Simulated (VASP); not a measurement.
A run of VASP 6.6.1 is set up as follows.

Contents of INCAR:

```
SYSTEM = MnAu
ALGO = Normal
EDIFF = 1E-7
ENCUT = 520
GGA = PE
ISIF = 2
ISMEAR = 0
ISPIN = 2
LASPH = .TRUE.
LCHARG = .TRUE.
LELF = .TRUE.
LMAXMIX = 4
LORBIT = 11
LREAL = .FALSE.
LVHAR = .TRUE.
LWAVE = .FALSE.
MAGMOM = 4.46 0.17
NBANDS = 23
NELM = 150
PREC = Accurate
SIGMA = 0.1
```

KPOINTS

```
k-points
0
G
  4 4 4
  0 0 0
```

POSCAR

```
MnAu
1.0
    3.2077580700      0.0000000000      0.0000000000
    0.0000000000      3.2077580700      0.0000000000
    0.0000000000      0.0000000000      3.2077580700
Mn Au
1 1
Direct
    0.5000000000      0.5000000000      0.5000000000
    0.0000000000      0.0000000000      0.0000000000
```

Potentials or basis: VASP PAW PBE potentials, release 64 (Mn_pv, Au).

The run is started by

```sh
$ cat potpaw_PBE.64/Mn_pv/POTCAR potpaw_PBE.64/Au/POTCAR > POTCAR
$ mpirun -np 1 vasp_std > vasp.out
```

Estimate the pressure.

1.2 GPa.

What does it give for the net moment?

4.34 μB per cell.

What does it give for the band gap on the k mesh?

None (metal or under the smearing width).

What does it give for the site moments?

Mn +4.03; Au +0.13 μB.

Caveat: the k mesh is coarse (spacing up to 0.49 Å⁻¹), so the values aren't converged. The run has no spin-orbit coupling, so splittings on Au are missing.

Run time: the PBE single point behind this (2 atoms in its input) took 11 s (wall time) on one MPI rank of Intel Xeon Platinum 8559C (Emerald Rapids). The host was shared with other jobs.
